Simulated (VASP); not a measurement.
**GaSe: input slips in a band-gap run and what they do**

Some runs for the gap of GaSe get a fault in the input on purpose. Which of them show, and how? The starting structure is a measured crystal structure from the Crystallography Open Database. Cell and atoms stay as given unless a step says otherwise.

Main program and level: VASP 6.6.1; Kohn-Sham DFT with plane waves and PAW; LDA.

The database entry behind the starting cell differs from later determinations by our own check (a about 0.4 % short), so it need not match the best structure at ambient conditions.

### 1. The starting structure

It takes space group P6_3/mmc (No. 194, hexagonal). Conventional cell: a = 3.742 Å, b = 3.742 Å, c = 15.919 Å, α = 90.00°, β = 90.00°, γ = 120.00°. Nearest to Se lie 3 Ga at 2.48 Å. Ga has 1 Ga at 2.32 Å and 3 Se at 2.48 Å nearest. Farther neighbours and most contacts between anions are not listed.

As a file:

```xyz
8
Lattice="3.7420 0.0000 0.0000 -1.8710 3.2407 0.0000 0.0000 0.0000 15.9190" Properties=species:S:1:pos:R:3 pbc="T T T"
Se    1.8710    1.0802    6.3676
Se    0.0000    2.1604   14.3271
Se    1.8710    1.0802    1.5919
Se    0.0000    2.1604    9.5514
Ga    1.8710    1.0802   13.1013
Ga    0.0000    2.1604    5.1418
Ga    1.8710    1.0802   10.7772
Ga    0.0000    2.1604    2.8177
```

### 2. Reference bands

File INCAR:

```
SYSTEM = GaSe
PREC = Accurate
ENCUT = 350
EDIFF = 1E-06
NELM = 100
ISMEAR = 0
SIGMA = 0.03
LREAL = .FALSE.
ALGO = Normal
GGA = CA
NBANDS = 59
LORBIT = 11
LWAVE = .FALSE.
LCHARG = .FALSE.
KPAR = 4
```

File POSCAR:

```
GaSe
1.0
    3.7420000000      0.0000000000      0.0000000000
   -1.8710000000      3.2406670610      0.0000000000
    0.0000000000      0.0000000000     15.9190000000
Se Ga
4 4
Direct
    0.6666666667      0.3333333333      0.4000000000
    0.3333333333      0.6666666667      0.9000000000
    0.6666666667      0.3333333333      0.1000000000
    0.3333333333      0.6666666667      0.6000000000
    0.6666666667      0.3333333333      0.8230000000
    0.3333333333      0.6666666667      0.3230000000
    0.6666666667      0.3333333333      0.6770000000
    0.3333333333      0.6666666667      0.1770000000
```

File KPOINTS:

```
Automatic mesh
0
Gamma
6 6 2
0 0 0
```

File KPOINTS_OPT:

```
Line mode
8
Line-mode
Reciprocal
  0.00000000   0.00000000   0.00000000 GAMMA
  0.50000000   0.00000000   0.00000000 M

  0.50000000   0.00000000   0.00000000 M
  0.33333333   0.33333333   0.00000000 K

  0.33333333   0.33333333   0.00000000 K
  0.00000000   0.00000000   0.00000000 GAMMA

  0.00000000   0.00000000   0.00000000 GAMMA
  0.00000000   0.00000000   0.50000000 A

  0.00000000   0.00000000   0.50000000 A
  0.50000000   0.00000000   0.50000000 L

  0.50000000   0.00000000   0.50000000 L
  0.33333333   0.33333333   0.50000000 H

  0.33333333   0.33333333   0.50000000 H
  0.00000000   0.00000000   0.50000000 A

  0.50000000   0.00000000   0.50000000 L
  0.50000000   0.00000000   0.00000000 M

  0.33333333   0.33333333   0.00000000 K
  0.33333333   0.33333333   0.50000000 H
```

PAW data sets: Se and Ga_d (LDA family, release 64).

Command:

```sh
mpirun -np 4 vasp_std
```

The log of the run:

```text
[banner, memory and clock lines left out]
running    4 mpi-ranks, on    1 nodes
 distrk:  each k-point on    1 cores,    4 groups
 distr:  one band on    1 cores,    1 groups

 POSCAR found type information on POSCAR SeGa
 POSCAR found :  2 types and       8 ions
 LDA part: xc-table for (Slater(with rela. corr.)+CA(PZ))
 , standard interpolation
 POSCAR, INCAR and KPOINTS ok, starting setup
 FFT: planning ... GRIDC
 FFT: planning ... GRID_SOFT
 FFT: planning ... GRID
 WAVECAR not read
 entering main loop
       N       E                     dE             d eps       ncg     rms          rms(c)
DAV:   1     0.625873993626E+03    0.62587E+03   -0.26105E+04  1896   0.143E+03
DAV:   2     0.761895512816E+02   -0.54968E+03   -0.50514E+03  1740   0.444E+02
DAV:   3    -0.292300402355E+02   -0.10542E+03   -0.10230E+03  2024   0.138E+02
DAV:   4    -0.357173627691E+02   -0.64873E+01   -0.64277E+01  1936   0.372E+01
DAV:   5    -0.359247416071E+02   -0.20738E+00   -0.20712E+00  2104   0.648E+00    0.780E+00
DAV:   6    -0.353735406761E+02    0.55120E+00   -0.50085E-01  2461   0.988E+00    0.465E+00
DAV:   7    -0.352377768303E+02    0.13576E+00   -0.47625E-01  1930   0.294E+00    0.624E-01
DAV:   8    -0.352373613040E+02    0.41553E-03   -0.65885E-02  1965   0.184E+00    0.386E-01
DAV:   9    -0.352366685883E+02    0.69272E-03   -0.69364E-03  2072   0.581E-01    0.166E-01
DAV:  10    -0.352365982075E+02    0.70381E-04   -0.13506E-03  1997   0.227E-01    0.691E-02
DAV:  11    -0.352366293710E+02   -0.31164E-04   -0.21010E-04  2000   0.720E-02    0.269E-02
DAV:  12    -0.352366280593E+02    0.13117E-05   -0.22759E-05  2109   0.405E-02    0.142E-02
DAV:  13    -0.352366276027E+02    0.45655E-06   -0.48462E-06  1840   0.971E-03
   1 F= -.35236628E+02 E0= -.35236628E+02  d E =-.281825E-14
 Start KPOINTS_OPT (optional k-point list driver)
k-point batch [1-14\72]
       N       E                     dE             ncg
DAV:   1     0.143948072265E+04   -0.18465E+05     1861
DAV:   2    -0.620132846609E+04   -0.76408E+04     1764
DAV:   3    -0.766343965048E+04   -0.14621E+04     1992
DAV:   4    -0.775193549252E+04   -0.88496E+02     1928
DAV:   5    -0.775481770480E+04   -0.28822E+01     2056
DAV:   6    -0.775495914640E+04   -0.14144E+00     2239
DAV:   7    -0.775496296387E+04   -0.38175E-02     2312
DAV:   8    -0.775496299374E+04   -0.29870E-04     2175
DAV:   9    -0.775496299424E+04   -0.50320E-06     1408
[...]
k-point batch [71-72\72]
       N       E                     dE             ncg
DAV:   1     0.257835793929E+05   -0.42633E+04      260
DAV:   2     0.247212627973E+05   -0.10623E+04      244
DAV:   3     0.245196126224E+05   -0.20165E+03      288
DAV:   4     0.245080476478E+05   -0.11565E+02      288
DAV:   5     0.245076613982E+05   -0.38625E+00      280
DAV:   6     0.245076463036E+05   -0.15095E-01      352
DAV:   7     0.245076459254E+05   -0.37816E-03      304
DAV:   8     0.245076459218E+05   -0.35822E-05      341
DAV:   9     0.245076459218E+05   -0.52132E-07      224
```

Elapsed: 1.7 min, on 4 MPI ranks of Intel Xeon Platinum 8488C (Sapphire Rapids), shared host; peak memory 1.1 GiB.

The logs omit lines about the potential files and the build; timing stands in the text.

OUTCAR, selected parts (step 2):

```text
ion  position               nearest neighbor table
   1  0.667  0.333  0.400-   6 2.48   6 2.48   6 2.48
   2  0.333  0.667  0.900-   5 2.48   5 2.48   5 2.48
   3  0.667  0.333  0.100-   8 2.48   8 2.48   8 2.48
   4  0.333  0.667  0.600-   7 2.48   7 2.48   7 2.48
   5  0.667  0.333  0.823-   7 2.32   2 2.48   2 2.48   2 2.48
   6  0.333  0.667  0.323-   8 2.32   1 2.48   1 2.48   1 2.48
   7  0.667  0.333  0.677-   5 2.32   4 2.48   4 2.48   4 2.48
   8  0.333  0.667  0.177-   6 2.32   3 2.48   3 2.48   3 2.48

  LATTYP: Found a hexagonal cell.
 ALAT       =     3.7420000000
 C/A-ratio  =     4.2541421700

 Subroutine GETGRP returns: Found 24 space group operations
 (whereof 12 operations were pure point group operations)

The static configuration has the point symmetry D_3d.
 The point group associated with its full space group is D_6h.

 Found     14 irreducible k-points:

   k-points           NKPTS =     14   k-points in BZ     NKDIM =     14   number of bands    NBANDS=     59

   dimension x,y,z NGX =    24 NGY =   24 NGZ =   98
   dimension x,y,z NGXF=    48 NGYF=   48 NGZF=  196

   ENCUT  =  350.0 eV  25.72 Ry    5.07 a.u.   5.71  5.71 24.28*2*pi/ulx,y,z

   NELECT =      76.0000    total number of electrons

 k-points in reciprocal lattice and weights: Automatic mesh
   0.00000000  0.00000000  0.00000000       0.014
   0.16666667  0.00000000  0.00000000       0.083
   0.33333333  0.00000000  0.00000000       0.083
   0.50000000  0.00000000  0.00000000       0.042
   0.16666667  0.16666667  0.00000000       0.083
   0.33333333  0.16666667  0.00000000       0.167
   0.33333333  0.33333333  0.00000000       0.028
   0.00000000  0.00000000  0.50000000       0.014
   0.16666667  0.00000000  0.50000000       0.083
[...]
0.33333333  0.16666667  0.50000000       0.167
   0.33333333  0.33333333  0.50000000       0.028

 average (electrostatic) potential at core
       1 -61.0937       2 -61.0937       3 -61.0937       4 -61.0937       5 -68.1506
       6 -68.1506       7 -68.1506       8 -68.1506

 E-fermi :   3.4542

 k-point     1 :       0.0000    0.0000    0.0000
  band No.  band energies     occupation
    ...
     34       2.2506      2.00000
     35       2.2506      2.00000
     36       2.3937      2.00000
     37       2.3937      2.00000
     38       3.3038      2.00000
     39       4.2920      0.00000
     40       5.3754      0.00000
     41       5.6385      0.00000
     42       5.7144      0.00000
     43       7.2153      0.00000
    ...

 k-point     2 :       0.1667    0.0000    0.0000
  band No.  band energies     occupation
    ...
     34       1.8259      2.00000
     35       1.8558      2.00000
     36       2.0424      2.00000
     37       2.0437      2.00000
     38       2.9896      2.00000
     39       5.6419      0.00000
     40       5.7271      0.00000
     41       6.0038      0.00000
     42       6.0867      0.00000
     43       7.2828      0.00000
    ...

 k-point     3 :       0.3333    0.0000    0.0000
  band No.  band energies     occupation
    ...
     34       1.2088      2.00000
     35       1.2413      2.00000
     36       1.4606      2.00000
     37       1.7774      2.00000
     38       1.9200      2.00000
     39       4.5795      0.00000
     40       5.0537      0.00000
     41       5.3281      0.00000
     42       5.5666      0.00000
     43       7.2295      0.00000
    ...

  Total       -3.0410307     -3.0410307     -0.1364205      0.0000000     -0.0000000     -0.0000000
  in kB      -25.2393055    -25.2393055     -1.1322338      0.0000000     -0.0000000     -0.0000000
  external PRESSURE =     -17.2036149 kB  Pullay stress =       0.0000000 kB

  energy-cutoff  :      350.00
  volume of cell :      193.04
      direct lattice vectors                 reciprocal lattice vectors
     3.742000000  0.000000000  0.000000000     0.267236772  0.154289222  0.000000000
    -1.871000000  3.240667061  0.000000000     0.000000000  0.308578444  0.000000000
     0.000000000  0.000000000 15.919000000     0.000000000  0.000000000  0.062818016

 POSITION                                       TOTAL-FORCE (eV/Angst)
 -----------------------------------------------------------------------------------
      1.87100      1.08022      6.36760        -0.000000     -0.000000     -0.540047
     -0.00000      2.16044     14.32710         0.000000     -0.000000     -0.540047
      1.87100      1.08022      1.59190         0.000000      0.000000      0.540047
     -0.00000      2.16044      9.55140        -0.000000      0.000000      0.540047
      1.87100      1.08022     13.10134        -0.000000      0.000000      1.226275
     -0.00000      2.16044      5.14184        -0.000000     -0.000000      1.226275
      1.87100      1.08022     10.77716        -0.000000      0.000000     -1.226275
     -0.00000      2.16044      2.81766        -0.000000     -0.000000     -1.226275
 -----------------------------------------------------------------------------------
    total drift:                               -0.000000      0.000000      0.000000

  FREE ENERGIE OF THE ION-ELECTRON SYSTEM (eV)
  ---------------------------------------------------
  free  energy   TOTEN  =       -35.2366276027 eV

  energy  without entropy=      -35.2366276027  energy(sigma->0) =      -35.23662760

 total charge
# of ion       s       p       d       tot
------------------------------------------
    1        1.477   2.331   0.030   3.838
    2        1.477   2.331   0.030   3.838
    3        1.477   2.331   0.030   3.838
    4        1.477   2.331   0.030   3.838
    5        0.914   0.768   9.991  11.673
    6        0.914   0.768   9.991  11.673
    7        0.914   0.768   9.991  11.673
    8        0.914   0.768   9.991  11.673
--------------------------------------------------
tot          9.564  12.396  40.086  62.046

[... 3 further parts left out ...]
```

Spin-orbit coupling is off here; it would split degenerate levels.

The reference gap is 0.988 eV.

### 3. Bands with too few electronic steps

A slip made on purpose: too few electronic steps. Against step 2 the input has NELM = 4.

Changes to INCAR since step 2:

```diff
@@ -4,3 +4,3 @@
 EDIFF = 1E-06
-NELM = 100
+NELM = 4
 ISMEAR = 0
```

POSCAR is that of step 2.

KPOINTS is that of step 2.

KPOINTS_OPT is that of step 2.

Command:

```sh
mpirun -np 4 vasp_std
```

The log of the run:

```text
[... set-up lines as in an earlier step ...]
 entering main loop
       N       E                     dE             d eps       ncg     rms          rms(c)
[... 4 cycles as in an earlier step ...]
 -----------------------------------------------------------------------------
|                                                                             |
|           W    W    AA    RRRRR   N    N  II  N    N   GGGG   !!!           |
|           W    W   A  A   R    R  NN   N  II  NN   N  G    G  !!!           |
|           W    W  A    A  R    R  N N  N  II  N N  N  G       !!!           |
|           W WW W  AAAAAA  RRRRR   N  N N  II  N  N N  G  GGG   !            |
|           WW  WW  A    A  R   R   N   NN  II  N   NN  G    G                |
|           W    W  A    A  R    R  N    N  II  N    N   GGGG   !!!           |
|                                                                             |
|     The electronic self-consistency was not achieved in the given           |
|     number of steps (NELM). The forces and other quantities evaluated       |
|     might not be reliable so examine the results carefully. If you find     |
|     spurious results, we suggest increasing NELM, if you were close to      |
|     convergence or switching to a different ALGO or adjusting the           |
|     density mixing parameters otherwise.                                    |
|                                                                             |
 -----------------------------------------------------------------------------

   1 F= -.35717363E+02 E0= -.35717363E+02  d E =-.476272E-18
 Start KPOINTS_OPT (optional k-point list driver)
k-point batch [1-14\72]
       N       E                     dE             ncg
DAV:   1     0.138544186927E+04   -0.18519E+05     1869
DAV:   2    -0.628772039660E+04   -0.76732E+04     1772
DAV:   3    -0.775090764841E+04   -0.14632E+04     2016
DAV:   4    -0.783917175595E+04   -0.88264E+02     1952
[...]
k-point batch [71-72\72]
       N       E                     dE             ncg
DAV:   1     0.257748151424E+05   -0.42720E+04      260
DAV:   2     0.247105685991E+05   -0.10642E+04      244
DAV:   3     0.245076234657E+05   -0.20295E+03      288
DAV:   4     0.244959383009E+05   -0.11685E+02      288
```

Run time: 52 s. Hardware: 4 MPI ranks; peak memory 1 GiB.

OUTCAR, selected parts (step 3):

```text
  Total      -28.7277768    -28.7277768    -36.1907971      0.0000000     -0.0000000      0.0000000
  in kB     -238.4287490   -238.4287490   -300.3687520      0.0000000     -0.0000000      0.0000000
  external PRESSURE =    -259.0754167 kB  Pullay stress =       0.0000000 kB

 POSITION                                       TOTAL-FORCE (eV/Angst)
 -----------------------------------------------------------------------------------
      1.87100      1.08022      6.36760        -0.000000     -0.000000     -0.513453
     -0.00000      2.16044     14.32710        -0.000000      0.000000     -0.513453
      1.87100      1.08022      1.59190         0.000000     -0.000000      0.513453
     -0.00000      2.16044      9.55140         0.000000     -0.000000      0.513453
      1.87100      1.08022     13.10134         0.000000     -0.000000      1.239168
     -0.00000      2.16044      5.14184        -0.000000      0.000000      1.239168
      1.87100      1.08022     10.77716         0.000000     -0.000000     -1.239168
     -0.00000      2.16044      2.81766        -0.000000      0.000000     -1.239168
 -----------------------------------------------------------------------------------
    total drift:                               -0.000000      0.000000      0.000000

  FREE ENERGIE OF THE ION-ELECTRON SYSTEM (eV)
  ---------------------------------------------------
  free  energy   TOTEN  =       -35.7173627691 eV

  energy  without entropy=      -35.7173627691  energy(sigma->0) =      -35.71736277

[... 2 parts as in an earlier step ...]

[... 1 further part left out ...]
[key lines of the parts left out:]
E-fermi :   3.0770
```

The electronic loop didn't reach EDIFF within its 4 cycles (NELM).

### 4. Bands with a cutoff far too low

A slip made on purpose: a cutoff far too low. Against step 2 the input has ENCUT = 130 (also changed: NELM).

Changes to INCAR since step 3:

```diff
@@ -2,5 +2,5 @@
 PREC = Accurate
-ENCUT = 350
+ENCUT = 130
 EDIFF = 1E-06
-NELM = 4
+NELM = 60
 ISMEAR = 0
```

POSCAR is that of step 3.

KPOINTS is that of step 3.

KPOINTS_OPT is that of step 3.

Command:

```sh
mpirun -np 4 vasp_std
```

The log of the run:

```text
[... set-up lines as in an earlier step ...]
 entering main loop
       N       E                     dE             d eps       ncg     rms          rms(c)
DAV:   1     0.290353002357E+03    0.29035E+03   -0.17797E+04  2309   0.467E+02
DAV:   2     0.512645253288E+02   -0.23909E+03   -0.22800E+03  1945   0.162E+02
DAV:   3     0.379683111663E+02   -0.13296E+02   -0.13148E+02  2032   0.373E+01
DAV:   4     0.376874584790E+02   -0.28085E+00   -0.28027E+00  1992   0.576E+00
[...]
DAV:  11     0.578913222412E+02    0.28955E-04   -0.37586E-04  2000   0.752E-02    0.223E-02
DAV:  12     0.578913249396E+02    0.26984E-05   -0.23133E-05  1900   0.175E-02    0.840E-03
DAV:  13     0.578913246869E+02   -0.25267E-06   -0.18962E-06  1576   0.480E-03
   1 F= 0.57891325E+02 E0= 0.57891325E+02  d E =-.246764E-15
 Start KPOINTS_OPT (optional k-point list driver)
k-point batch [1-14\72]
       N       E                     dE             ncg
DAV:   1    -0.672794927459E+04   -0.18962E+05     2223
DAV:   2    -0.104257991020E+05   -0.36978E+04     1951
DAV:   3    -0.106575367510E+05   -0.23174E+03     2008
DAV:   4    -0.106631209411E+05   -0.55842E+01     2000
DAV:   5    -0.106632758654E+05   -0.15492E+00     2008
DAV:   6    -0.106632812828E+05   -0.54173E-02     2075
DAV:   7    -0.106632814847E+05   -0.20194E-03     1968
DAV:   8    -0.106632814946E+05   -0.98609E-05     1674
DAV:   9    -0.106632814950E+05   -0.39924E-06     1232
[...]
k-point batch [71-72\72]
       N       E                     dE             ncg
DAV:   1     0.144498622643E+05   -0.37273E+04      324
DAV:   2     0.139446234057E+05   -0.50524E+03      280
DAV:   3     0.139136557658E+05   -0.30968E+02      304
DAV:   4     0.139129482015E+05   -0.70756E+00      280
DAV:   5     0.139129283804E+05   -0.19821E-01      298
DAV:   6     0.139129275469E+05   -0.83356E-03      304
DAV:   7     0.139129275132E+05   -0.33625E-04      280
DAV:   8     0.139129275115E+05   -0.17492E-05      256
DAV:   9     0.139129275114E+05   -0.87452E-07      184
```

The job ended after 33 s (4 MPI ranks; peak memory 0.62 GiB; 2.1 min of CPU time).

From OUTCAR (step 4):

```text
  Total     -574.0442697   -574.0442697   -563.8300957      0.0000000     -0.0000000      0.0000000
  in kB    -4764.3316731  -4764.3316732  -4679.5582241      0.0000000     -0.0000000      0.0000000
  external PRESSURE =   -4736.0738568 kB  Pullay stress =       0.0000000 kB

 POSITION                                       TOTAL-FORCE (eV/Angst)
 -----------------------------------------------------------------------------------
      1.87100      1.08022      6.36760        -0.000000      0.000000     -1.324630
     -0.00000      2.16044     14.32710         0.000000      0.000000     -1.324630
      1.87100      1.08022      1.59190        -0.000000     -0.000000      1.324630
     -0.00000      2.16044      9.55140         0.000000      0.000000      1.324630
      1.87100      1.08022     13.10134        -0.000000     -0.000000      3.536708
     -0.00000      2.16044      5.14184         0.000000      0.000000      3.536708
      1.87100      1.08022     10.77716        -0.000000     -0.000000     -3.536708
     -0.00000      2.16044      2.81766         0.000000      0.000000     -3.536708
 -----------------------------------------------------------------------------------
    total drift:                               -0.000000      0.000000      0.000000

  FREE ENERGIE OF THE ION-ELECTRON SYSTEM (eV)
  ---------------------------------------------------
  free  energy   TOTEN  =        57.8913246869 eV

  energy  without entropy=       57.8913246869  energy(sigma->0) =       57.89132469

[... 1 part as in an earlier step ...]

[... 2 further parts left out ...]
[key lines of the parts left out:]
E-fermi :   3.2665
```

With a cutoff far too low the gap is 0.652 eV, -0.336 eV from the reference.

(Part 1 of 2 ends here.)

[Lines on the potential files, build, host, timing and source positions are cut from VASP's logs without a mark.]

[Logs are printed without paths, hosts, clocks, repeated set-up lines and the standing remarks that a program may print on its own settings, such as how far it seeks lower states.]

[Hosts, paths, dates, database ids (printed as entryN), source tags and the programs' standing remarks are cut or masked in the printed files.]
